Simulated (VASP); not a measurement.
# LaPt (Cmcm) in VASP: single point with PBEsol

Aim: the single point of LaPt with PBEsol.

All numbers are computed with VASP 6.6.1; they aren't measurements. Logs are shortened: lines on timing, memory, paths and dates and some standing lists are left out, and cuts for length are marked.

### 1 The cell of the first run

Symmetry: Cmcm, No. 63, orthorhombic system. The conventional cell has a = 3.940 Å, b = 10.971 Å, c = 4.503 Å, α = 90.00°, β = 90.00°, γ = 90.00°. Within 4.0 Å of La (site symmetry m2m) lie 7 Pt at 3.00 to 3.17 Å and 8 La at 3.73 to 3.94 Å. Within 4.0 Å of Pt (site symmetry m2m) lie 4 Pt at 3.00 to 3.94 Å and 7 La at 3.00 to 3.17 Å.

### 2 Single point, PBEsol

INCAR

```
SYSTEM = LaPt
PREC = Accurate
ENCUT = 500
EDIFF = 1E-6
ISMEAR = 0
SIGMA = 0.1
LREAL = .FALSE.
LASPH = .TRUE.
NELM = 200
ALGO = Normal
ISIF = 2
LWAVE = .FALSE.
LCHARG = .FALSE.
GGA = PS
NBANDS = 29
GGA_COMPAT = .FALSE.
LMAXMIX = 6
```

KPOINTS

```
Automatic mesh
0
G
  4 4 4
  0 0 0
```

POSCAR

```
LaPt
1.0
    1.9698356979     -5.4857106397      0.0000000000
    1.9698356979      5.4857106397      0.0000000000
    0.0000000000      0.0000000000      4.5027250123
La Pt
2 2
Direct
    0.8643344580      0.1356655420      0.7500000000
    0.1356655420      0.8643344580      0.2500000000
    0.5904659138      0.4095340862      0.7500000000
    0.4095340862      0.5904659138      0.2500000000
```

Potentials or basis: VASP PAW PBE potentials, release 64 (La, Pt).

The run is started by

```console
$ cat potpaw_PBE.64/La/POTCAR potpaw_PBE.64/Pt/POTCAR > POTCAR
$ mpirun -np 1 vasp_std > vasp.out
```

OUTCAR:

```text
SYSTEM = LaPt
   PREC = Accurate
   ENCUT = 500
   EDIFF = 1E-6
   ISMEAR = 0
   LREAL = .FALSE.
   LASPH = .TRUE.
   NELM = 200
   ISIF = 2
   GGA = PS

 ion  position               nearest neighbor table
   1  0.864  0.136  0.750-   3 3.00   4 3.03   4 3.03   4 3.03   4 3.03   3 3.17   3 3.17
   2  0.136  0.864  0.250-   4 3.00   3 3.03   3 3.03   3 3.03   3 3.03   4 3.17   4 3.17
   3  0.590  0.410  0.750-   4 3.00   4 3.00   1 3.00   2 3.03   2 3.03   2 3.03   2 3.03   1 3.17
                             1 3.17
   4  0.410  0.590  0.250-   3 3.00   3 3.00   2 3.00   1 3.03   1 3.03   1 3.03   1 3.03   2 3.17
                             2 3.17

  LATTYP: Found a base centered orthorhombic cell.
 ALAT       =     3.9396713958
 B/A-ratio  =     2.7848569531
 C/A-ratio  =     1.1429189290

  Lattice vectors:

 A1 = (   1.9698356979,  -5.4857106397,   0.0000000000)
 A2 = (   1.9698356979,   5.4857106397,   0.0000000000)
 A3 = (   0.0000000000,   0.0000000000,   4.5027250123)

Analysis of symmetry for initial positions (statically):
=====================================================================
 Subroutine PRICEL returns:
 Original cell was already a primitive cell.

 Routine SETGRP: Setting up the symmetry group for a
 base centered orthorhombic supercell.

 Subroutine GETGRP returns: Found  8 space group operations
 (whereof  4 operations were pure point group operations)
 out of a pool of  8 trial point group operations.

The static configuration has the point symmetry C_2h.
 The point group associated with its full space group is D_2h.

Analysis of symmetry for dynamics (positions and initial velocities):
=====================================================================
 Subroutine PRICEL returns:
 Original cell was already a primitive cell.

 Routine SETGRP: Setting up the symmetry group for a
 base centered orthorhombic supercell.

 Subroutine GETGRP returns: Found  8 space group operations
 (whereof  4 operations were pure point group operations)
 out of a pool of  8 trial point group operations.

The dynamic configuration has the point symmetry C_2h.
 The point group associated with its full space group is D_2h.

 Subroutine INISYM returns: Found  8 space group operations
 (whereof  4 operations are pure point group operations),
 and found     1 'primitive' translations

----------------------------------------------------------------------------------------

                                     Primitive cell

  volume of cell :      97.3124

  direct lattice vectors                    reciprocal lattice vectors
     1.969835698 -5.485710640  0.000000000     0.253828276 -0.091145894  0.000000000
     1.969835698  5.485710640  0.000000000     0.253828276  0.091145894  0.000000000
     0.000000000  0.000000000  4.502725012     0.000000000  0.000000000  0.222087735

  length of vectors
     5.828659700  5.828659700  4.502725012     0.269696807  0.269696807  0.222087735

  position of ions in fractional coordinates (direct lattice)
     0.864334458  0.135665542  0.750000000
     0.135665542  0.864334458  0.250000000
     0.590465914  0.409534086  0.750000000
     0.409534086  0.590465914  0.250000000

  ion indices of the primitive-cell ions
   primitive index   ion index
                 1           1
                 2           2
                 3           3
                 4           4

----------------------------------------------------------------------------------------

 KPOINTS: Automatic mesh

Automatic generation of k-mesh.
 Grid dimensions read from file:
 generate k-points for:    4    4    4

 Generating k-lattice:

  Cartesian coordinates                     Fractional coordinates (reciprocal lattice)
     0.063457069 -0.022786473  0.000000000     0.250000000  0.000000000  0.000000000
     0.063457069  0.022786473  0.000000000     0.000000000  0.250000000  0.000000000
     0.000000000  0.000000000  0.055521934     0.000000000  0.000000000  0.250000000

  Length of vectors
     0.067424202  0.067424202  0.055521934

  Shift w.r.t. Gamma in fractional coordinates (k-lattice)
     0.000000000  0.000000000  0.000000000

 Subroutine IBZKPT returns following result:
 ===========================================

 Found     21 irreducible k-points:

 Following reciprocal coordinates:
            Coordinates               Weight
  0.000000  0.000000  0.000000      1.000000
  0.250000  0.000000  0.000000      4.000000
  0.500000  0.000000  0.000000      2.000000
  0.250000  0.250000  0.000000      2.000000
  0.500000  0.250000  0.000000      4.000000
 -0.250000  0.250000  0.000000      2.000000
[... 13 lines left out ...]
 -0.250000  0.250000  0.500000      2.000000
  0.500000  0.500000  0.500000      1.000000
   k-points           NKPTS =     21   k-points in BZ     NKDIM =     21   number of bands    NBANDS=     29
   number of dos      NEDOS =    301   number of ions     NIONS =      4
   total plane-waves  NPLWV =  82944
   dimension x,y,z NGX =    48 NGY =   48 NGZ =   36
   dimension x,y,z NGXF=    96 NGYF=   96 NGZF=   72
   ions per type =               2   2
   NGX,Y,Z   is equivalent  to a cutoff of  13.69, 13.69, 13.29 a.u.
   NGXF,Y,Z  is equivalent  to a cutoff of  27.38, 27.38, 26.58 a.u.
 SYSTEM =  LaPt
   PREC   = accura    normal or accurate (medium, high low for compatibility)
   ISTART =      0    job   : 0-new  1-cont  2-samecut
   ICHARG =      2    charge: 1-file 2-atom 10-const
   ISPIN  =      1    spin polarized calculation?
   LNONCOLLINEAR =      F non collinear calculations
   LSORBIT =      F    spin-orbit coupling
   LASPH  =      T    aspherical Exc in radial PAW
   ENCUT  =  500.0 eV  36.75 Ry    6.06 a.u.  10.63 10.63  8.21*2*pi/ulx,y,z
   NELM   =    200;   NELMIN=  2; NELMDL= -5     # of ELM steps
   EDIFF  = 0.1E-05   stopping-criterion for ELM
   LREAL  =      F    real-space projection
   EDIFFG = 0.1E-04   stopping-criterion for IOM
   NSW    =      0    number of steps for IOM
   IBRION =     -1    ionic relax: 0-MD 1-quasi-New 2-CG
   NFREE  =      0    steps in history (QN), initial steepest desc. (CG)
   ISIF   =      2    stress and relaxation
   ISYM   =      2    0-nonsym 1-usesym 2-fastsym
   POTIM  = 0.5000    time-step for ionic-motion
   TEBEG  =    0.0;   TEEND  =   0.0 temperature during run
   PSTRESS=    0.0 pullay stress
   NELECT =      42.0000    total number of electrons
   NUPDOWN=      -1.0000    fix difference up-down
   EMIN   =  10.00;   EMAX   =-10.00  energy-range for DOS
   EFERMI =   0.00;   METHOD = LEGACY
   ISMEAR =     0;   SIGMA  =   0.10  broadening in eV -4-tet -1-fermi 0-gaus
   EFERMI_NEDOS =   21; number of points for ismear=-14 and -15
   IALGO  =     38    algorithm
   IMIX   =      4    mixing-type and parameters
     AMIX     =   0.40;   BMIX     =  1.00
     AMIX_MAG =   1.60;   BMIX_MAG =  1.00
  volume/ion in A,a.u.               =      24.33       164.17
  Fermi-wavevector in a.u.,A,eV,Ry     =   1.237186  2.337943 20.825490  1.530630
  Thomas-Fermi vector in A             =   2.371764
   LORBIT       =      0    0 simple, 1 ext, 2 COOP (PROOUT), +10 PAW based schemes
   GGA     = PS    functional components
   LHFCALC =     F    Hartree Fock is set to
   AEXX    =    0.0000 exact exchange contribution
   IVDW    =     0    specifies the selected vdW correction
   LEPSILON=     F    determine dielectric tensor
   LRPA    =     F    only Hartree local field effects (RPA)
 non-spin polarized calculation
 Gauss-broadening in eV      SIGMA  =   0.10
  energy-cutoff  :      500.00
  volume of cell :       97.31
 maximum number of plane-waves:      2488
 NGX is ok and might be reduce to    48
   NGX = 21   NGY = 21   NGZ = 17

 number of electron      42.0000000 magnetization

 Free energy of the ion-electron system (eV)
  ---------------------------------------------------
  ext. energy  EPLUGINS =         0.00000000
  ---------------------------------------------------
  free energy    TOTEN  =       -29.04139306 eV

  energy without entropy =      -29.02313783  energy(sigma->0) =      -29.03226544

 E-fermi :   9.3480     XC(G=0): -11.1768

 val. band max:        9.3424140637   @ k =   0.5000   0.5000   0.2500
 cond. band min:       9.3698394633   @ k =   0.2500   0.0000   0.2500
 fundamental gap:      0.0274253996
 Fermi energy:         9.3480011010

 k-point     1 :       0.0000    0.0000    0.0000
  band No.  band energies     occupation
      1     -23.0266      2.00000
      2     -22.8634      2.00000
      3      -7.2687      2.00000
      4      -6.9473      2.00000
      5      -6.5783      2.00000
      6      -6.4545      2.00000
[... 21 lines left out ...]
     28      11.8024      0.00000
     29      11.8657      0.00000

 k-point     2 :       0.2500    0.0000    0.0000
  band No.  band energies     occupation
      1     -22.9846      2.00000
      2     -22.8599      2.00000
      3      -7.2056      2.00000
      4      -6.9406      2.00000
      5      -6.9050      2.00000
      6      -6.7615      2.00000
[... 21 lines left out ...]
     28      11.7612      0.00000
     29      11.8494      0.00000

 k-point     3 :       0.5000    0.0000    0.0000
  band No.  band energies     occupation
      1     -22.9344      2.00000
      2     -22.8643      2.00000
      3      -7.2947      2.00000
      4      -7.2366      2.00000
      5      -6.8607      2.00000
      6      -6.8375      2.00000
[... 21 lines left out ...]
     28      11.7571      0.00000
     29      11.8520      0.00000

 k-point     4 :       0.2500    0.2500    0.0000
  band No.  band energies     occupation
      1     -22.9344      2.00000
      2     -22.8643      2.00000
      3      -7.3725      2.00000
      4      -7.1186      2.00000
      5      -6.8952      2.00000
      6      -6.8375      2.00000
[... 501 lines left out ...]
     28      11.6475      0.00000
     29      11.8900      0.00000

 k-point    20 :      -0.2500    0.2500    0.5000
  band No.  band energies     occupation
      1     -22.9312      2.00000
      2     -22.9312      2.00000
      3      -7.2508      2.00000
      4      -7.2508      2.00000
      5      -6.5524      2.00000
      6      -6.5524      2.00000
[... 21 lines left out ...]
     28      11.7476      0.00000
     29      11.9079      0.00000

 k-point    21 :       0.5000    0.5000    0.5000
  band No.  band energies     occupation
      1     -22.9295      2.00000
      2     -22.9295      2.00000
      3      -7.3974      2.00000
      4      -7.3974      2.00000
      5      -6.5483      2.00000
      6      -6.5483      2.00000
[... 21 lines left out ...]
     28      11.6921      0.00000
     29      11.9134      0.00000

------------------------ aborting loop because EDIFF is reached ----------------------------------------

  FORCE on cell =-STRESS in cart. coord.  units (eV):
  Direction    XX          YY          ZZ          XY          YZ          ZX
  --------------------------------------------------------------------------------------
  -------------------------------------------------------------------------------------
  Total        0.2976218      0.2084087      0.4331783      0.0000000      0.0000000      0.0000000
  in kB        4.9001239      3.4312952      7.1319611      0.0000000      0.0000000      0.0000000
  external PRESSURE =       5.1544601 kB  Pullay stress =       0.0000000 kB

 VOLUME and BASIS-vectors are now :
 -----------------------------------------------------------------------------
  energy-cutoff  :      500.00
  volume of cell :       97.31
      direct lattice vectors                 reciprocal lattice vectors
     1.969835698 -5.485710640  0.000000000     0.253828276 -0.091145894  0.000000000
     1.969835698  5.485710640  0.000000000     0.253828276  0.091145894  0.000000000
     0.000000000  0.000000000  4.502725012     0.000000000  0.000000000  0.222087735

 POSITION                                       TOTAL-FORCE (eV/Angst)
 -----------------------------------------------------------------------------------
      1.96984     -3.99727      3.37704         0.000000     -0.035369      0.000000
      1.96984      3.99727      1.12568         0.000000      0.035369      0.000000
      1.96984     -0.99254      3.37704         0.000000      0.000952     -0.000000
      1.96984      0.99254      1.12568         0.000000     -0.000952     -0.000000
 -----------------------------------------------------------------------------------
    total drift:                                0.000000     -0.000000      0.000000

  FREE ENERGIE OF THE ION-ELECTRON SYSTEM (eV)
  ---------------------------------------------------
  free  energy   TOTEN  =       -29.0413930565 eV

  energy  without entropy=      -29.0231378300  energy(sigma->0) =      -29.03226544
```

It used 72 s of CPU time on 1 thread of Intel Xeon 8259CL, with other jobs on the host.

What came out:

| Property | Result |
| --- | --- |
| Free energy | -29.0414 eV |
| Pressure | 0.5 GPa |
| Largest force | 0.035 eV/Å |
| Band gap on the k mesh | zero (bands 21 and 22 overlap by 2.14 eV) |

Forces on the atoms (eV/Å):
```
La   0.000 -0.035  0.000
La   0.000  0.035  0.000
Pt   0.000  0.001  0.000
Pt   0.000 -0.001  0.000
```

Levels at points of the mesh, in eV from the Fermi level:
```tsv
k point	band 18	band 19	band 20	band 21	band 22	band 23	band 24	band 25
(0.00, 0.00, 0.00)	-2.48	-2.31	-2.04	1.37	1.40	1.65	1.85	2.01
(0.50, 0.00, 0.00)	-2.33	-2.33	-1.75	-0.73	-0.45	-0.21	0.50	1.64
(0.50, 0.50, 0.00)	-2.34	-2.31	-2.29	0.32	1.21	1.28	1.94	2.22
(0.00, 0.00, 0.50)	-2.61	-2.07	-2.07	0.08	0.08	0.96	0.96	1.61
(0.50, 0.00, 0.50)	-2.40	-2.11	-2.11	0.88	0.88	1.19	1.19	1.60
(0.50, 0.50, 0.50)	-2.57	-2.53	-2.53	-0.78	-0.78	1.62	1.62	1.86
```

Caveat: the k points lie up to 0.42 Å⁻¹ apart, too coarse for converged energies and pressures of a metal; the PAW data sets were made with another functional, which shifts forces and pressure a little; spin-orbit coupling is left out, which moves the levels of the heavy elements.

The gap in the log of VASP goes by the Fermi energy; the results here count the filled bands.